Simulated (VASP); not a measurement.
# CrCo3 (Pm-3m) in VASP: further runs

The runs below take CrCo3 through single point, with PBEsol.

Everything below comes from runs of VASP 6.6.1. Logs are shortened: lines on timing, memory, paths and dates and some standing lists are left out, and cuts for length are marked.

## (1) The cell of the first run

The structure is cubic, space group Pm-3m (No. 221). The conventional cell has a = 3.598 Å, b = 3.598 Å, c = 3.598 Å, α = 90.00°, β = 90.00°, γ = 90.00°. Within 3.4 Å of Cr (site symmetry m-3m) lie 12 Co at 2.54 Å. Co (site symmetry 4/mmm) has 4 Cr at 2.54 Å and 8 Co at 2.54 Å within 3.4 Å.

## (2) Single point, PBEsol, collinear spin, ferrimagnetic start

INCAR reads:

```
PREC = Accurate
ENCUT = 520
EDIFF = 1E-7
ISMEAR = -1
SIGMA = 0.05
LREAL = F
LASPH = T
NELM = 150
ALGO = Normal
ISIF = 2
LWAVE = F
LCHARG = F
ISPIN = 2
MAGMOM = 2.1 -1.8 1.8 -1.8
LORBIT = 11
LMAXMIX = 4
GGA = PS
NBANDS = 32
```

KPOINTS reads:

```
regular mesh
0
Gamma
  7 7 7
```

POSCAR reads:

```
CrCo3
1.0
    3.5980146847      0.0000000000      0.0000000000
    0.0000000000      3.5980146847      0.0000000000
    0.0000000000      0.0000000000      3.5980146847
Cr Co
1 3
Direct
    0.0000000000      0.0000000000      0.0000000000
    0.5000000000      0.5000000000      0.0000000000
    0.5000000000      0.0000000000      0.5000000000
    0.0000000000      0.5000000000      0.5000000000
```

Potentials or basis: VASP PAW PBE potentials, release 64 (Cr_pv, Co).

The run is started by

```
$ cat potpaw_PBE.64/Cr_pv/POTCAR potpaw_PBE.64/Co/POTCAR > POTCAR
$ mpirun -np 1 vasp_std > vasp.out
```

OUTCAR:

```text
PREC = Accurate
   ENCUT = 520
   EDIFF = 1E-7
   ISMEAR = -1
   LREAL = F
   LASPH = T
   NELM = 150
   ISIF = 2
   ISPIN = 2
   LORBIT = 11
   GGA = PS

 ion  position               nearest neighbor table
   1  0.000  0.000  0.000-   2 2.54   3 2.54   4 2.54   3 2.54   4 2.54   2 2.54   4 2.54   4 2.54
                             2 2.54   3 2.54   3 2.54   2 2.54
   2  0.500  0.500  0.000-   1 2.54   3 2.54   4 2.54   3 2.54   4 2.54   1 2.54   3 2.54   3 2.54
                             1 2.54   4 2.54   4 2.54   1 2.54
   3  0.500  0.000  0.500-   1 2.54   2 2.54   4 2.54   1 2.54   2 2.54   2 2.54   4 2.54   2 2.54
                             1 2.54   4 2.54   1 2.54   4 2.54
   4  0.000  0.500  0.500-   1 2.54   2 2.54   3 2.54   1 2.54   2 2.54   1 2.54   3 2.54   1 2.54
                             2 2.54   3 2.54   2 2.54   3 2.54

  LATTYP: Found a simple cubic cell.
 ALAT       =     3.5980146847

  Lattice vectors:

 A1 = (   3.5980146847,   0.0000000000,   0.0000000000)
 A2 = (   0.0000000000,   3.5980146847,   0.0000000000)
 A3 = (   0.0000000000,   0.0000000000,   3.5980146847)

Analysis of symmetry for initial positions (statically):
=====================================================================
 Subroutine PRICEL returns:
 Original cell was already a primitive cell.

 Routine SETGRP: Setting up the symmetry group for a
 simple cubic supercell.

 Subroutine GETGRP returns: Found 48 space group operations
 (whereof 48 operations were pure point group operations)
 out of a pool of 48 trial point group operations.

The static configuration has the point symmetry O_h .

Analysis of symmetry for dynamics (positions and initial velocities):
=====================================================================
 Subroutine PRICEL returns:
 Original cell was already a primitive cell.

 Routine SETGRP: Setting up the symmetry group for a
 simple cubic supercell.

 Subroutine GETGRP returns: Found 48 space group operations
 (whereof 48 operations were pure point group operations)
 out of a pool of 48 trial point group operations.

The dynamic configuration has the point symmetry O_h .

Analysis of structural, dynamic, and magnetic symmetry:
=====================================================================
 Subroutine PRICEL returns:
 Original cell was already a primitive cell.

 Routine SETGRP: Setting up the symmetry group for a
 simple cubic supercell.

 Subroutine GETGRP returns: Found 16 space group operations
 (whereof 16 operations were pure point group operations)
[... 135 lines left out ...]
   LEPSILON=     F    determine dielectric tensor
   LRPA    =     F    only Hartree local field effects (RPA)
 spin polarized calculation
  energy-cutoff  :      520.00
  volume of cell :       46.58
 maximum number of plane-waves:      1273
 NGX is ok and might be reduce to    28
   NGX = 13   NGY = 13   NGZ = 13

 number of electron      39.0000033 magnetization      -0.0007886

 number of electron      39.0000033 magnetization       0.0026147

 Free energy of the ion-electron system (eV)
  ---------------------------------------------------
  ext. energy  EPLUGINS =         0.00000000
  ---------------------------------------------------
  free energy    TOTEN  =       -32.76421913 eV

  energy without entropy =      -32.71395013  energy(sigma->0) =      -32.73908463

 E-fermi :   9.4652     XC(G=0): -13.3414

 val. band max:        9.4532611322   @ k =   0.2857   0.2857   0.1429
 cond. band min:       9.4664581078   @ k =   0.4286   0.0000   0.4286
 fundamental gap:      0.0131969756
 Fermi energy:         9.4652078303

 spin component 1

 k-point     1 :       0.0000    0.0000    0.0000
  band No.  band energies     occupation
      1     -33.8703      1.00000
      2     -33.8703      1.00000
      3     -33.8703      1.00000
      4       1.1080      1.00000
      5       5.0502      1.00000
      6       5.0503      1.00000
[... 805 lines left out ...]
     30      19.0774      0.00000
     31      21.4045      0.00000

 [... further k-points ...]

 spin component 2

 k-point     1 :       0.0000    0.0000    0.0000
  band No.  band energies     occupation
      1     -33.8702      1.00000
      2     -33.8702      1.00000
      3     -33.8702      1.00000
      4       1.1079      1.00000
      5       5.0507      1.00000
      6       5.0507      1.00000
[... 805 lines left out ...]
     30      19.0776      0.00000
     31      21.4047      0.00000

 [... further k-points ...]

 [bands above 31 left out]

------------------------ aborting loop because EDIFF is reached ----------------------------------------

  FORCE on cell =-STRESS in cart. coord.  units (eV):
  Direction    XX          YY          ZZ          XY          YZ          ZX
  --------------------------------------------------------------------------------------
  -------------------------------------------------------------------------------------
  Total       -8.7105128     -8.7102501     -8.7105128      0.0000000      0.0000000     -0.0000000
  in kB     -299.6163509   -299.6073156   -299.6163509      0.0000000      0.0000000     -0.0000000
  external PRESSURE =    -299.6133391 kB  Pullay stress =       0.0000000 kB

 VOLUME and BASIS-vectors are now :
 -----------------------------------------------------------------------------
  energy-cutoff  :      520.00
  volume of cell :       46.58
      direct lattice vectors                 reciprocal lattice vectors
     3.598014685  0.000000000  0.000000000     0.277931050  0.000000000  0.000000000
     0.000000000  3.598014685  0.000000000     0.000000000  0.277931050  0.000000000
     0.000000000  0.000000000  3.598014685     0.000000000  0.000000000  0.277931050

 POSITION                                       TOTAL-FORCE (eV/Angst)
 -----------------------------------------------------------------------------------
      0.00000      0.00000      0.00000         0.000000      0.000000      0.000000
      1.79901      1.79901      0.00000         0.000000      0.000000      0.000000
      1.79901      0.00000      1.79901         0.000000      0.000000      0.000000
      0.00000      1.79901      1.79901         0.000000      0.000000      0.000000
 -----------------------------------------------------------------------------------
    total drift:                                0.000000      0.000000      0.000000

  FREE ENERGIE OF THE ION-ELECTRON SYSTEM (eV)
  ---------------------------------------------------
  free  energy   TOTEN  =       -32.7642191303 eV

  energy  without entropy=      -32.7139501254  energy(sigma->0) =      -32.73908463

 total charge

# of ion       s       p       d       tot
------------------------------------------
    1        0.387   6.318   4.046  10.751
    2        0.477   0.499   7.259   8.235
    3        0.477   0.499   7.259   8.235
    4        0.477   0.499   7.259   8.235
--------------------------------------------------
tot          1.817   7.815  25.823  35.455

 magnetization (x)

# of ion       s       p       d       tot
------------------------------------------
    1       -0.000  -0.000  -0.000  -0.000
    2       -0.000  -0.000   0.001   0.001
    3       -0.000  -0.000   0.001   0.001
    4       -0.000  -0.000   0.001   0.001
--------------------------------------------------
tot         -0.000  -0.000   0.003   0.002
```

OSZICAR:

```text
N       E                     dE             d eps       ncg     rms          rms(c)
DAV:   1     0.303143777286E+03    0.30314E+03   -0.17756E+04  5200   0.156E+03
DAV:   2    -0.205419383793E+02   -0.32369E+03   -0.30659E+03  5136   0.358E+02
DAV:   3    -0.387041137380E+02   -0.18162E+02   -0.17337E+02  5712   0.108E+02
DAV:   4    -0.389896573747E+02   -0.28554E+00   -0.28516E+00  6136   0.137E+01
[... 28 lines left out ...]
DAV:  33    -0.327642178026E+02    0.59105E-05   -0.11967E-04  6400   0.839E-02    0.187E-02
DAV:  34    -0.327642190950E+02   -0.12924E-05   -0.37920E-05  6048   0.627E-02    0.979E-03
DAV:  35    -0.327642192126E+02   -0.11758E-06   -0.40451E-06  5936   0.214E-02    0.535E-03
DAV:  36    -0.327642191115E+02    0.10104E-06   -0.11076E-06  4688   0.925E-03    0.209E-03
DAV:  37    -0.327642191303E+02   -0.18796E-07   -0.29222E-07  3376   0.498E-03
   1 F= -.32764219E+02 E0= -.32739085E+02  d E =-.502690E-01  mag=     0.0005
```

stdout:

```text
POSCAR found type information on POSCAR CrCo
 POSCAR found :  2 types and       4 ions
 scaLAPACK will be used
 -----------------------------------------------------------------------------
|                                                                             |
|                                                                             |
|     You enforced a specific xc type in the INCAR file but a different       |
|     I HOPE YOU KNOW WHAT YOU ARE DOING!                                     |
|                                                                             |
 -----------------------------------------------------------------------------

 LDA part: xc-table for (Slater+PW92), standard interpolation
 POSCAR, INCAR and KPOINTS ok, starting setup
 FFT: planning ... GRIDC
 FFT: planning ... GRID_SOFT
 FFT: planning ... GRID
 WAVECAR not read
 entering main loop
```

It took 6.9 min on 1 thread of AMD EPYC 7R13, shared host; peak memory 0.2 GiB.

What came out:

| Item | Value |
| --- | --- |
| Free energy | -32.7642 eV |
| Pressure | -30.0 GPa |
| Net moment | 0.00 μB per cell |
| Valence electrons inside the program's atomic spheres | Cr 10.75; Co 8.23 |

Caveat: the starting moments collapsed, and a magnetic state may lie lower; the PAW data sets were made with another functional, which shifts forces and pressure a little.

## (3) Single point, PBEsol, collinear spin, ferrimagnetic start

This run uses another cell than the first one, of 11.92 Å³/atom, 1.024 times its volume.

INCAR reads:

```
PREC = Accurate ; ENCUT = 520
EDIFF = 1E-6 ; ISMEAR = -1
SIGMA = 0.05 ; LREAL = F
LASPH = T ; NELM = 150
ALGO = Normal ; ISIF = 2
LWAVE = F ; LCHARG = F
ISPIN = 2 ; MAGMOM = 2.1 -1.8 1.8 -1.8
LORBIT = 11 ; LMAXMIX = 4
GGA = PS ; NBANDS = 32
```

KPOINTS is that of step 2.

POSCAR reads:

```
CrCo3
1.0
    3.6263466755      0.0000000000      0.0000000000
    0.0000000000      3.6263466755      0.0000000000
    0.0000000000      0.0000000000      3.6263466755
Cr Co
1 3
Direct
    0.0000000000      0.0000000000      0.0000000000
    0.5000000000      0.5000000000      0.0000000000
    0.5000000000      0.0000000000      0.5000000000
    0.0000000000      0.5000000000      0.5000000000
```

Potentials or basis: VASP PAW PBE potentials, release 64 (Cr_pv, Co).

The run is started by

```
$ cat potpaw_PBE.64/Cr_pv/POTCAR potpaw_PBE.64/Co/POTCAR > POTCAR
$ mpirun -np 1 vasp_std > vasp.out
```

Run time: 8.5 min. Hardware: 1 thread of AMD EPYC 7R13, shared host; peak memory 0.21 GiB.

The run converged. Its results:

- Free energy: -32.5461 eV
- Pressure: -33.0 GPa
- Net moment: -0.01 μB per cell
- Valence electrons inside the program's atomic spheres: Cr 10.71; Co 8.19

Levels at points of the mesh, in eV from the Fermi level:
Spin up:
```csv
k point,band 16,band 17,band 18,band 19,band 20,band 21,band 22,band 23
"(0.00, 0.00, 0.00)",0.13,0.37,0.37,0.37,0.87,0.87,1.28,1.28
```
Spin down:
```tsv
k point	band 17	band 18	band 19	band 20	band 21	band 22
(0.00, 0.00, 0.00)	0.37	0.37	0.37	0.86	0.86	1.28
```

Caveat: the starting moments collapsed, and a magnetic state may lie lower; the PAW data sets were made with another functional, which shifts forces and pressure a little.

## (4) Single point, PBEsol, collinear spin, ferrimagnetic start

This run uses another cell than the first one, of 12.20 Å³/atom, 1.048 times its volume.

INCAR reads:

```
SYSTEM = CrCo3
PREC = Accurate
ENCUT = 520
EDIFF = 1E-6
ISMEAR = -1
SIGMA = 0.05
LREAL = .False.
LASPH = .True.
NELM = 150
ALGO = Normal
ISIF = 2
LWAVE = .False.
LCHARG = .False.
ISPIN = 2
MAGMOM = 2.1 -1.8 1.8 -1.8
LORBIT = 11
LMAXMIX = 4
GGA = PS
NBANDS = 32
```

KPOINTS reads:

```
regular mesh
0
Gamma
  7 7 7
  0 0 0
```

POSCAR reads:

```
CrCo3
1.0
    3.6542427462      0.0000000000      0.0000000000
    0.0000000000      3.6542427462      0.0000000000
    0.0000000000      0.0000000000      3.6542427462
Cr Co
1 3
Direct
    0.0000000000      0.0000000000      0.0000000000
    0.5000000000      0.5000000000      0.0000000000
    0.5000000000      0.0000000000      0.5000000000
    0.0000000000      0.5000000000      0.5000000000
```

Potentials or basis: VASP PAW PBE potentials, release 64 (Cr_pv, Co).

The run is started by

```
$ cat potpaw_PBE.64/Cr_pv/POTCAR potpaw_PBE.64/Co/POTCAR > POTCAR
$ mpirun -np 1 vasp_std > vasp.out
```

OUTCAR:

```text
SYSTEM = CrCo3
   PREC = Accurate
   ENCUT = 520
   EDIFF = 1E-6
   ISMEAR = -1
   LREAL = .False.
   LASPH = .True.
   NELM = 150
   ISIF = 2
   ISPIN = 2
   LORBIT = 11
   GGA = PS

 ion  position               nearest neighbor table
   1  0.000  0.000  0.000-   2 2.58   3 2.58   4 2.58   3 2.58   4 2.58   2 2.58   4 2.58   4 2.58
                             2 2.58   3 2.58   3 2.58   2 2.58
   2  0.500  0.500  0.000-   1 2.58   3 2.58   4 2.58   3 2.58   4 2.58   1 2.58   3 2.58   3 2.58
                             1 2.58   4 2.58   4 2.58   1 2.58
   3  0.500  0.000  0.500-   1 2.58   2 2.58   4 2.58   1 2.58   2 2.58   2 2.58   4 2.58   2 2.58
                             1 2.58   4 2.58   1 2.58   4 2.58
   4  0.000  0.500  0.500-   1 2.58   2 2.58   3 2.58   1 2.58   2 2.58   1 2.58   3 2.58   1 2.58
                             2 2.58   3 2.58   2 2.58   3 2.58

  LATTYP: Found a simple cubic cell.
[... 1871 lines left out ...]
 -----------------------------------------------------------------------------------
      0.00000      0.00000      0.00000         0.000000      0.000000      0.000000
      1.82712      1.82712      0.00000         0.000000      0.000000      0.000000
      1.82712      0.00000      1.82712         0.000000      0.000000      0.000000
      0.00000      1.82712      1.82712         0.000000      0.000000      0.000000
 -----------------------------------------------------------------------------------
    total drift:                                0.000000      0.000000      0.000000

  FREE ENERGIE OF THE ION-ELECTRON SYSTEM (eV)
  ---------------------------------------------------
  free  energy   TOTEN  =       -32.7169008155 eV

  energy  without entropy=      -32.6748766940  energy(sigma->0) =      -32.69588875

 total charge

# of ion       s       p       d       tot
------------------------------------------
    1        0.374   6.300   4.021  10.695
    2        0.464   0.461   7.230   8.155
    3        0.464   0.461   7.230   8.155
    4        0.464   0.461   7.230   8.155
--------------------------------------------------
tot          1.766   7.683  25.712  35.160

 magnetization (x)

# of ion       s       p       d       tot
------------------------------------------
    1        0.030   0.066   2.410   2.506
    2       -0.004   0.021  -1.199  -1.181
    3       -0.004   0.021  -1.199  -1.181
    4       -0.004   0.021  -1.199  -1.181
--------------------------------------------------
tot          0.019   0.130  -1.186  -1.038
```

OSZICAR:

```text
N       E                     dE             d eps       ncg     rms          rms(c)
DAV:   1     0.303369825977E+03    0.30337E+03   -0.17872E+04  5208   0.154E+03
DAV:   2    -0.205518576269E+02   -0.32392E+03   -0.30745E+03  5128   0.355E+02
DAV:   3    -0.384121404458E+02   -0.17860E+02   -0.17007E+02  5696   0.107E+02
DAV:   4    -0.386996010412E+02   -0.28746E+00   -0.28701E+00  6128   0.136E+01
[... 14 lines left out ...]
DAV:  19    -0.327168127849E+02   -0.20347E-03   -0.10407E-03  6272   0.342E-01    0.109E-01
DAV:  20    -0.327168873498E+02   -0.74565E-04   -0.73587E-04  7896   0.349E-01    0.320E-02
DAV:  21    -0.327168911155E+02   -0.37656E-05   -0.10862E-04  6568   0.774E-02    0.429E-02
DAV:  22    -0.327169001248E+02   -0.90093E-05   -0.68689E-05  6176   0.926E-02    0.600E-03
DAV:  23    -0.327169008155E+02   -0.69078E-06   -0.47415E-06  5592   0.190E-02
   1 F= -.32716901E+02 E0= -.32695889E+02  d E =-.420241E-01  mag=    -0.8411
```

stdout:

```text
POSCAR found type information on POSCAR CrCo
 POSCAR found :  2 types and       4 ions
 scaLAPACK will be used
 -----------------------------------------------------------------------------
|                                                                             |
|                                                                             |
|     You enforced a specific xc type in the INCAR file but a different       |
|     I HOPE YOU KNOW WHAT YOU ARE DOING!                                     |
|                                                                             |
 -----------------------------------------------------------------------------

 LDA part: xc-table for (Slater+PW92), standard interpolation
 POSCAR, INCAR and KPOINTS ok, starting setup
 FFT: planning ... GRIDC
 FFT: planning ... GRID_SOFT
 FFT: planning ... GRID
 WAVECAR not read
 entering main loop
```

It took 4.5 min on 1 thread of AMD EPYC 7R13, shared host; peak memory 0.2 GiB.

Results:

```
Free energy                                           : -32.7169 eV
Pressure                                              : -25.4 GPa
Net moment                                            : -0.84 μB per cell
Site moments                                          : Cr +2.51; Co -1.18 μB
Valence electrons inside the program's atomic spheres : Cr 10.70; Co 8.15
```

Levels at points of the mesh, in eV from the Fermi level:
Spin up:
| k point | band 17 | band 18 | band 19 | band 20 | band 21 | band 22 |
| --- | --- | --- | --- | --- | --- | --- |
| (0.00, 0.00, 0.00) | 0.81 | 0.81 | 0.92 | 0.92 | 0.92 | 1.08 |
Spin down:
```tsv
k point	band 16	band 17	band 18	band 19	band 20	band 21	band 22	band 23	band 24	band 25
(0.00, 0.00, 0.00)	-0.54	-0.36	-0.36	-0.36	1.53	1.53	2.13	2.13	2.13	2.61
```

Caveat: the PAW data sets were made with another functional, which shifts forces and pressure a little.
